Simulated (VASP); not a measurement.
A run of VASP 6.6.1 is set up as follows.

File INCAR:

```
SYSTEM = NdAs2Pd2
PREC = Accurate
ENCUT = 520
EDIFF = 1E-6
ISMEAR = 0
SIGMA = 0.1
LREAL = .False.
LASPH = .True.
NELM = 150
ALGO = Normal
ISIF = 2
LWAVE = .False.
LCHARG = .True.
MAGMOM = 3 0 0 0 0 0 0 0 0 0 0 0 0 0 0
LORBIT = 11
LSORBIT = .True.
GGA_COMPAT = .False.
LORBMOM = .True.
LMAXMIX = 6
GGA = PS
LVHAR = .True.
```

KPOINTS

```
Automatic mesh
0
Gamma
  7 7 7
  0 0 0
```

Contents of POSCAR:

```
NdAs2Pd2
1.0
   -1.9817873446      1.9817873446      4.8633119512
    1.9817873446     -1.9817873446      4.8633119512
    1.9817873446      1.9817873446     -4.8633119512
Nd Pd As
1 2 2
Direct
    0.0000000000      0.0000000000      0.0000000000
    0.7500000000      0.2500000000      0.5000000000
    0.2500000000      0.7500000000      0.5000000000
    0.3810570500      0.3810570500      0.0000000000
    0.6189429500      0.6189429500      0.0000000000
```

Potentials or basis: VASP PAW PBE potentials, release 64 (Nd_3, Pd, As), 4f in core.

The run is started by

```sh
$ cat potpaw_PBE.64/Nd_3/POTCAR potpaw_PBE.64/Pd/POTCAR potpaw_PBE.64/As/POTCAR > POTCAR
$ mpirun -np 1 vasp_ncl > vasp.out
```

Task: Predict the pressure.

Result: 40.0 GPa.

Task: Estimate the largest force.

Result: 1.112 eV/Å.

Task: Estimate the net moment.

Result: 0.00 μB per cell.

Forces in eV/Å, atoms in the order of the input:
```
Nd   0.000  0.000  0.000
Pd   0.000  0.000  0.000
Pd   0.000  0.000  0.000
As   0.000  0.000  1.112
As   0.000  0.000 -1.112
```

Caveat: the magnetic or orbital state may not be the lowest; the PAW data sets were made with another functional, which shifts forces and pressure a little. The state reached can hang on the start; a lower one may exist.

Time and hardware: the VASP run behind this (5 atoms in its input) took 14 min (wall time) on one MPI rank of AMD EPYC 9R45 (Zen 5). The host was shared, so the time is rough.
